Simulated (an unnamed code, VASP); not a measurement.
# Cross-check of BaLiF3 between VASP and the unnamed code

Wanted: the spread between two codes on one cell, functional and k mesh. The cell is taken from a series of runs on this material, whose earlier steps may have relaxed, scaled, displaced or heated it; both programs get it as it stands.

Calculated with the unnamed code; plane waves, with VASP 6.6.1 beside it; PBE0 form with 37.3 % exact exchange.

### 1. The structure

The cell holds 40 atoms: 8 Ba, 8 Li and 24 F. Its edges and angles: a = 7.917 Å, b = 7.917 Å, c = 7.917 Å, α = 90.0°, β = 90.0°, γ = 90.0°. It derives from BaLiF3 (BaLiF3 (Pm-3m)). Nearest the centre at fractional (0.250, 0.500, 0.250): F25 at 0.00 Å, Li9 at 1.98 Å, Li11 at 1.98 Å, Ba4 at 2.80 Å, Ba7 at 2.80 Å, Ba8 at 2.80 Å, F17 at 2.80 Å, Ba3 at 2.80 Å.

Coordinates:

```xyz
40
Lattice="7.9171 0.0000 0.0000 0.0000 7.9171 0.0000 0.0000 0.0000 7.9171" Properties=species:S:1:pos:R:3 pbc="T T T"
Ba    0.0000    0.0000    0.0000
Ba    0.0000    0.0000    3.9585
Ba    0.0000    3.9585    0.0000
Ba    0.0000    3.9585    3.9585
Ba    3.9585    0.0000    0.0000
Ba    3.9585    0.0000    3.9585
Ba    3.9585    3.9585    0.0000
Ba    3.9585    3.9585    3.9585
Li    1.9793    1.9793    1.9793
Li    1.9793    1.9793    5.9378
Li    1.9793    5.9378    1.9793
Li    1.9793    5.9378    5.9378
Li    5.9378    1.9793    1.9793
Li    5.9378    1.9793    5.9378
Li    5.9378    5.9378    1.9793
Li    5.9378    5.9378    5.9378
F     0.0000    1.9793    1.9793
F     1.9793    1.9793    0.0000
F     1.9793    0.0000    1.9793
F     0.0000    1.9793    5.9378
F     1.9793    1.9793    3.9585
F     1.9793    0.0000    5.9378
F     0.0000    5.9378    1.9793
F     1.9793    5.9378    0.0000
F     1.9793    3.9585    1.9793
F     0.0000    5.9378    5.9378
F     1.9793    5.9378    3.9585
F     1.9793    3.9585    5.9378
F     3.9585    1.9793    1.9793
F     5.9378    1.9793    0.0000
F     5.9378    0.0000    1.9793
F     3.9585    1.9793    5.9378
F     5.9378    1.9793    3.9585
F     5.9378    0.0000    5.9378
F     3.9585    5.9378    1.9793
F     5.9378    5.9378    0.0000
F     5.9378    3.9585    1.9793
F     3.9585    5.9378    5.9378
F     5.9378    5.9378    3.9585
F     5.9378    3.9585    5.9378
```

### 2. VASP: single point, PBE0 form with 37.3 % exact exchange

With cell and atoms fixed, the geometry can't cause a difference; cores, projectors, grids and the points listed under the comparison can.

Lines of VASP's logs that name or quote its potential files are left out.

The run reads the wave functions of an earlier VASP run, which isn't shown here.

File INCAR:

```
SYSTEM = BaLiF3
PREC = Accurate
ENCUT = 650
EDIFF = 1E-06
NELM = 100
ISMEAR = 0
SIGMA = 0.01
LREAL = Auto
ALGO = Normal
LHFCALC = .TRUE.
AEXX = 0.373
GGA = PE
LASPH = .TRUE.
NBANDS = 164
PRECFOCK = Fast
LORBIT = 11
LWAVE = .FALSE.
LCHARG = .FALSE.
ISIF = 2
```

File POSCAR:

```
BaLiF3
1.0
    7.9170674401      0.0000000000      0.0000000000
    0.0000000000      7.9170674401      0.0000000000
    0.0000000000      0.0000000000      7.9170674401
Ba Li F
8 8 24
Direct
    0.0000000000      0.0000000000      0.0000000000
    0.0000000000      0.0000000000      0.5000000000
    0.0000000000      0.5000000000      0.0000000000
    0.0000000000      0.5000000000      0.5000000000
    0.5000000000      0.0000000000      0.0000000000
    0.5000000000      0.0000000000      0.5000000000
    0.5000000000      0.5000000000      0.0000000000
    0.5000000000      0.5000000000      0.5000000000
    0.2500000000      0.2500000000      0.2500000000
    0.2500000000      0.2500000000      0.7500000000
    0.2500000000      0.7500000000      0.2500000000
    0.2500000000      0.7500000000      0.7500000000
    0.7500000000      0.2500000000      0.2500000000
    0.7500000000      0.2500000000      0.7500000000
    0.7500000000      0.7500000000      0.2500000000
    0.7500000000      0.7500000000      0.7500000000
    0.0000000000      0.2500000000      0.2500000000
    0.2500000000      0.2500000000      0.0000000000
    0.2500000000      0.0000000000      0.2500000000
    0.0000000000      0.2500000000      0.7500000000
    0.2500000000      0.2500000000      0.5000000000
    0.2500000000      0.0000000000      0.7500000000
    0.0000000000      0.7500000000      0.2500000000
    0.2500000000      0.7500000000      0.0000000000
    0.2500000000      0.5000000000      0.2500000000
    0.0000000000      0.7500000000      0.7500000000
    0.2500000000      0.7500000000      0.5000000000
    0.2500000000      0.5000000000      0.7500000000
    0.5000000000      0.2500000000      0.2500000000
    0.7500000000      0.2500000000      0.0000000000
    0.7500000000      0.0000000000      0.2500000000
    0.5000000000      0.2500000000      0.7500000000
    0.7500000000      0.2500000000      0.5000000000
    0.7500000000      0.0000000000      0.7500000000
    0.5000000000      0.7500000000      0.2500000000
    0.7500000000      0.7500000000      0.0000000000
    0.7500000000      0.5000000000      0.2500000000
    0.5000000000      0.7500000000      0.7500000000
    0.7500000000      0.7500000000      0.5000000000
    0.7500000000      0.5000000000      0.7500000000
```

File KPOINTS:

```
Automatic mesh
0
Gamma
1 1 1
0 0 0
```

PAW data sets: Ba_sv, Li_sv and F (PBE family, release 64).

Launch:

```
export OMP_NUM_THREADS=3
mpirun -np 1 vasp_gam
```

Numbers of over 12 decimals in the logs are rounded to 6 here.

Log:

```text
[banner, memory and clock lines left out]
running    1 mpi-ranks, on    1 nodes
[...]
Offloading initialized ...    1 GPUs detected
[...]
LDA part: xc-table for (Slater+PW92), standard interpolation
 found WAVECAR, reading the header
 POSCAR, INCAR and KPOINTS ok, starting setup
[...]
reading WAVECAR
 the WAVECAR file was read successfully
 initial charge from wavefunction
 entering main loop
       N       E                     dE             d eps       ncg     rms          rms(c)
DAV:   1    -0.291382959999E+03   -0.29138E+03   -0.10139E+01   352   0.125E+01    0.216E+00
DAV:   2    -0.291579730077E+03   -0.19677E+00   -0.12766E+00   384   0.284E+00    0.155E+00
DAV:   3    -0.291504380761E+03    0.75349E-01   -0.16693E-01   364   0.124E+00    0.979E-01
DAV:   4    -0.291495474710E+03    0.89061E-02   -0.53466E-02   348   0.588E-01    0.729E-01
[...]
DAV:  10    -0.291489081110E+03    0.10284E-04   -0.18161E-05   356   0.128E-02    0.254E-02
DAV:  11    -0.291489079329E+03    0.17813E-05   -0.47075E-06   308   0.789E-03    0.150E-02
DAV:  12    -0.291489079735E+03   -0.40601E-06   -0.16851E-06   212   0.511E-03
   1 F= -.29148908E+03 E0= -.29148908E+03  d E =-.639211E-36
```

From OUTCAR (step 2):

```text
  Total        3.2318791      3.2318791      3.2318791      0.0000000      0.0000000     -0.0000000
  in kB       10.4345244     10.4345244     10.4345244      0.0000000      0.0000000     -0.0000000
  external PRESSURE =      10.4345244 kB  Pullay stress =       0.0000000 kB

 POSITION                                       TOTAL-FORCE (eV/Angst)
 -----------------------------------------------------------------------------------
      0.00000      0.00000      0.00000        -0.000000     -0.000000     -0.000000
      0.00000      0.00000      3.95853         0.000000      0.000000     -0.000000
      0.00000      3.95853      0.00000         0.000000     -0.000000      0.000000
      0.00000      3.95853      3.95853         0.000000     -0.000000      0.000000
      3.95853      0.00000      0.00000        -0.000000      0.000000      0.000000
      3.95853      0.00000      3.95853         0.000000      0.000000      0.000000
      3.95853      3.95853      0.00000         0.000000     -0.000000     -0.000000
      3.95853      3.95853      3.95853         0.000000      0.000000     -0.000000
      1.97927      1.97927      1.97927         0.000000     -0.000000     -0.000000
      1.97927      1.97927      5.93780         0.000000     -0.000000      0.000000
      1.97927      5.93780      1.97927        -0.000000      0.000000     -0.000000
      1.97927      5.93780      5.93780         0.000000      0.000000      0.000000
      5.93780      1.97927      1.97927         0.000000      0.000000     -0.000000
      5.93780      1.97927      5.93780        -0.000000     -0.000000      0.000000
[...]
-----------------------------------------------------------------------------------
    total drift:                                0.000010      0.000079      0.000079

  FREE ENERGIE OF THE ION-ELECTRON SYSTEM (eV)
  ---------------------------------------------------
  free  energy   TOTEN  =      -291.4890797346 eV

  energy  without entropy=     -291.4890797346  energy(sigma->0) =     -291.48907973

[... 3 further parts left out ...]
[key lines of the parts left out:]
E-fermi :  -3.3509
```

Harder data sets than Ba_sv exist (the GW ones), and pressures, volumes and forces can shift noticeably with them.

### 3. The unnamed code: single point, PBE0 form with 37.3 % exact exchange

The unnamed code runs on its PAW soft_1 files.

The same cell, functional and mesh now go to the unnamed code.

File input.yaml:

```yaml
crystal:
  checkpoint: "../q0_ideal.hrelax.run"
  host: checkpoint
basis:
  ecutwfc: 420
  xc_grid: 2
hamiltonian:
  xc: { preset: pbe0, exx: 0.373 }
  pseudopotentials: { kind: paw, paw: { folder: soft_1 } }
kpoints:
  mp_grid: { grid: [1, 1, 1] }
scf:
  occupations: { method: fixed }
  max_iter: 80
output:
  forces: true
  charged_corrections:
    epsilon: 2.68
    static_epsilon: 15.74
    defect_position: [0.25, 0.5, 0.25]
  eigenvalues: true
  eigenstates: { localisation: true }
  populations: true
checkpoint:
  read: "../q0_ideal.hrelax.run"
  write: "../q0_ideal.hyb.run"
  compress: false
  write_wavefunctions: true
  write_every: 100000
```

Launch:

```
dft run input.yaml --threads 4 --pin off --max-ram 9420MiB --backend cpu --events-out ev --progress --plain --runs-dir out
```

Log:

```text
crystal.checkpoint: the structure is that of <dir>, a `relax` run, at its step 1: its result, under {"exchange":"pbe","correlation":"pbe","exx":{"coeff":0.373,"omega":null}} at a charge of 0 e; 40 atoms read, 0 with a starting moment; crystal.structure_sha256 for this input is
Engine: dft, aarch64-unknown-linux-gnu
Pseudopotentials: kind: paw
Pseudopotential: Ba, paw, valence charge 10, recommended cutoff 420 eV (normal), soft_1/Ba.paw
Pseudopotential: Li, paw, valence charge 3, recommended cutoff 420 eV (normal), soft_1/Li.paw
Pseudopotential: F, paw, valence charge 7, recommended cutoff 420 eV (normal), soft_1/F.paw
Functional definition: unnamed
  parameter a_1 = 0.373
  exchange = (1 - a_1)*pbe_x + a_1*exact_x
  correlation = pbe_c
davidson cushion auto → on  (no smearing: the cushion is to keep the highest requested band from converging to the state above it; pin scf.eigensolver.cushion to override)
Crystal: 40 atoms, lattice volume = 496.241 Å³
Basis set: ecut = 420 eV, 9771 PW (Γ), exchange–correlation on 108×108×108 points (8 copies of the dense FFT grid, shifted against one another)
Bands: 176, of which v1, the nominal top of the filled ones, is band 136 counted from 1 (135 counted from 0)
Symmetry: 384 space group operations
Space group: Pm-3m (ITA 221), of the structure as read, at distance tolerance 7.9e-5 Å
k-points: 1
Non-local potential: Ba, projectors of the file, l = 0: 3, l = 1: 2, l = 2: 2, l = 3: 2
Non-local potential: Li, projectors of the file, l = 0: 3, l = 1: 2, l = 2: 1
Non-local potential: F, projectors of the file, l = 0: 2, l = 1: 2, l = 2: 1
PAW form: soft (Blöchl's): semilocal exchange-correlation on the pseudo side does not see the compensation charge
PAW frozen core: Ba, regenerated for the run's functional, and the local potential with it (the file was generated under x = pbe(κ = 0.804, μ = 0.219515), c = pbe(β = 0.066725))
PAW frozen core: F, regenerated for the run's functional, and the local potential with it (the file was generated under x = pbe(κ = 0.804, μ = 0.219515), c = pbe(β = 0.066725))
PAW one-centre angular grid: Ba, 194 points (default); XC on 64 Gauss nodes
PAW one-centre angular grid: Li, 110 points (default); XC on 96 Gauss nodes
PAW one-centre angular grid: F, 110 points (default); XC on 64 Gauss nodes
Initial density: read from a saved state, or passed on in memory by an earlier SCF of this step, an earlier step, the calling program or the single point that the run made first
Stability of the state it starts from, as read at its close in the unpolarized treatment: not read, because the functional holds exact exchange (a hybrid, or Hartree-Fock), whose exchange loop this test does not read (fock_operator)
Initial wavefunctions: those read from a saved state, or passed on in memory by an earlier step or the calling program
Functional: x = 0.627 pbe(κ = 0.804, μ = 0.219515) + 0.373 exact, c = pbe(β = 0.066725)
Frozen-core exchange: fock
iter 1 solved again at ethr=1.00e-12 eV; its pass at ethr=1.00e-1 eV (dr2=4.87e-10 eV) is discarded
SCF iter   1: F=—  HF=-68755.533175 eV  |F-HF|=—  |Δ(HF+E_count)|=         —  Δρ=5.54e-6  dr2=3.41e-8  ethr=2.22e-12 (applied; sched 1.00e-12)  ⟨swp⟩=20.0  Hψ=1153  notcnv=0  reapply=1
preconditioner: auto → none  [insulator: Δε(μ)=10.940 eV  Ē_g=22.225 eV  n_scr=122 (ndim 8)  ℏωp=26.7 eV  f_vac=0.000]
SCF iter   2: F=-68755.533175 eV  HF=-68755.533175 eV  |F-HF|=3.39e-9  |Δ(HF+E_count)|=   1.50e-8  Δρ=1.60e-6  dr2=6.10e-9  ethr=4.82e-12 (applied; sched 1.00e-12)  ⟨swp⟩=4.0  Hψ=521  notcnv=0
SCF 1 converged in 2 iterations: F = -68755.533175 eV  dr2 = 6.10e-9
  greatest PAW one-centre occupation: 0.999 electrons in one spin orbital (limit 2), on the Li atom at site 36 (counted from 0), in its partial waves of l = 0
hybrid outer 1: dexx = +1.276e-8 eV, tail = 1.27e-8 eV
the search or the solves at the SCF's close seem to have found levels that the self-consistency loop had missed (the run counts 2). By its estimate they hold under 1e-12 electrons; where the run keeps them, the occupations were computed again with them
hybrid SCF converged: 1 outer / 2 inner (+0 warm-up), last move |dexx| = 1.28e-8 eV, tail = 1.27e-8 eV
Stability not checked: this state was not tested for a lower state beside it, because the functional holds exact exchange (a hybrid, or Hartree-Fock), whose exchange loop this test does not read (fock_operator; see scf.lower_state_search)
Free energy (F): -68755.533175 eV
Frozen-core exchange: fock
Harris-Foulkes:  -68755.533175 eV  (|F-HF|=3.39e-9)
Internal energy: -68755.533175 eV  (E = F + TS)
E sigma→0 (E₀):  -68755.533175 eV
Fermi energy:    2.157435 eV
--- Per-component energies (eV) ---
  E_band       = -2123.762129
  E_kinetic    = 6253.845049
  E_local      = -15566.393162  (includes V_loc(G=0)·N_el)
  E_nonlocal   = 2630.144863
  E_hartree    = 5698.277975
  E_xc         = -2328.712710
  E_vxc        = -2331.492016  (∫ρ·V_xc dr)
  E_exx        = -1498.079421  (= α·E_x^exact, valence–valence)
  E_paw        = -46445.226699  (= ΣΔE_a)
  E_vpaw       = -1510.276954  (= ΣTr[D̂ρ^β])
  E_aug_tail   = 0.019069  (compensation charges beyond the density's cutoff)
  E_ewald      = -17496.551988
  E_core_change = -2.856152  (= ΣΔE_core)
  E_smearing   = -0.000000  (= −TS)
  E_closure    = 0.000000  (closes the sum)
  Σ components = -68755.533175   (vs F -68755.533175, Δ=1.46e-11)
--- Forces (eV/Å), atoms counted from 1 ---
  atom   1  Ba    -0.00000000    -0.00000000    -0.00000000
  atom   2  Li     0.00000000    -0.00000000     0.00000000
  atom   3  F      0.00000000    -0.00000000    -0.00000000
  atom   4  F      0.00000000     0.00000000    -0.00000000
  atom   5  F     -0.00000000     0.00000000    -0.00000000
  atom   6  Ba    -0.00000000    -0.00000000    -0.00000000
  atom   7  Li     0.00000000    -0.00000000     0.00000000
  atom   8  F      0.00000000    -0.00000000    -0.00000000
  atom   9  F      0.00000000     0.00000000    -0.00000000
  atom  10  F     -0.00000000     0.00000000     0.00000000
  atom  11  Ba    -0.00000000    -0.00000000     0.00000000
  atom  12  Li     0.00000000    -0.00000000     0.00000000
  atom  13  F      0.00000000     0.00000000    -0.00000000
  atom  14  F     -0.00000000     0.00000000     0.00000000
  atom  15  F     -0.00000000     0.00000000    -0.00000000
  atom  16  Ba    -0.00000000    -0.00000000     0.00000000
  atom  17  Li     0.00000000    -0.00000000     0.00000000
  atom  18  F      0.00000000     0.00000000     0.00000000
  atom  19  F      0.00000000     0.00000000     0.00000000
  atom  20  F     -0.00000000     0.00000000    -0.00000000
  atom  21  Ba    -0.00000000    -0.00000000     0.00000000
  atom  22  Li     0.00000000     0.00000000     0.00000000
  atom  23  F      0.00000000    -0.00000000    -0.00000000
  atom  24  F      0.00000000     0.00000000    -0.00000000
[...]
atom  33  F      0.00000000     0.00000000     0.00000000
  atom  34  F      0.00000000    -0.00000000     0.00000000
  atom  35  F      0.00000000     0.00000000    -0.00000000
  atom  36  Ba    -0.00000000    -0.00000000     0.00000000
  atom  37  Li     0.00000000     0.00000000    -0.00000000
  atom  38  F      0.00000000     0.00000000     0.00000000
  atom  39  F      0.00000000    -0.00000000     0.00000000
  atom  40  F      0.00000000     0.00000000     0.00000000
  max |Σ_I F_I| component: 4.75e-23 eV/Å
--- Band table (eV) ---
  k-point 0: bands = [... 132 lower, 1.9498, 2.1574, 2.1574, 2.1574, 13.0977, 13.0977, 14.6424, 14.6424, ... 36 higher]
--- Löwdin populations: 40 sites ---
  site symbol       q [e]
     0     Ba      8.1370
     1     Li      2.2679
     2      F      7.7931
     3      F      7.7931
     4      F      7.7931
     5     Ba      8.1370
     6     Li      2.2679
     7      F      7.7931
     8      F      7.7931
     9      F      7.7931
    10     Ba      8.1370
    11     Li      2.2679
    12      F      7.7931
    13      F      7.7931
    14      F      7.7931
    15     Ba      8.1370
    16     Li      2.2679
    17      F      7.7931
    18      F      7.7931
    19      F      7.7931
    20     Ba      8.1370
    21     Li      2.2679
    22      F      7.7931
    23      F      7.7931
[...]
32      F      7.7931
    33      F      7.7931
    34      F      7.7931
    35     Ba      8.1370
    36     Li      2.2679
    37      F      7.7931
    38      F      7.7931
    39      F      7.7931
  spilling = 0.006344 (of n_electrons = 272.000000)
```

It took 24 s on 4 threads of Arm Neoverse V1, shared host; peak memory 1.2 GiB.

### 4. Side by side

Known differences besides the potentials themselves: exact exchange at q = 0 is treated differently, which shows on coarse meshes; VASP keeps PBE cores, the unnamed code makes them for the functional; fixed occupations in the unnamed code, narrow Gaussian smearing in VASP; the cutoff is 420 eV in the unnamed code and 650 eV in VASP (PREC = Accurate, projectors in real space); VASP takes a coarser grid for exact exchange (PRECFOCK = Fast). Total energies have different zeros and are not compared.

The two programs side by side:

| quantity | unnamed code | VASP | difference |
| --- | --- | --- | --- |
| gap on the k mesh (eV) | 10.940 | 10.961 | -0.021 |

A gap on the mesh is an upper bound, since the band edges may lie between its points.

### 5. Results

| Property | Result |
| --- | --- |
| difference in gap on the k mesh (single point, PBE0 form with 37.3 % exact exchange) | -0.021 eV |

**Reading.** The difference in gap on the k mesh is -0.021 eV (single point, PBE0 form with 37.3 % exact exchange), within the 0.08 eV picked in this series as the mark of a large difference. How closely two codes agree says nothing of how well the functional describes the real material.

[Lines on the potential files, build, host, timing and source positions are cut from VASP's logs without a mark.]

[Logs are printed without paths, hosts, clocks, repeated set-up lines and the standing remarks that a program may print on its own settings, such as how far it seeks lower states.]

[Hosts, paths, dates, database ids (printed as entryN), source tags and the programs' standing remarks are cut or masked in the printed files.]

[VASP runs that did not converge can be left out without a line of their own.]
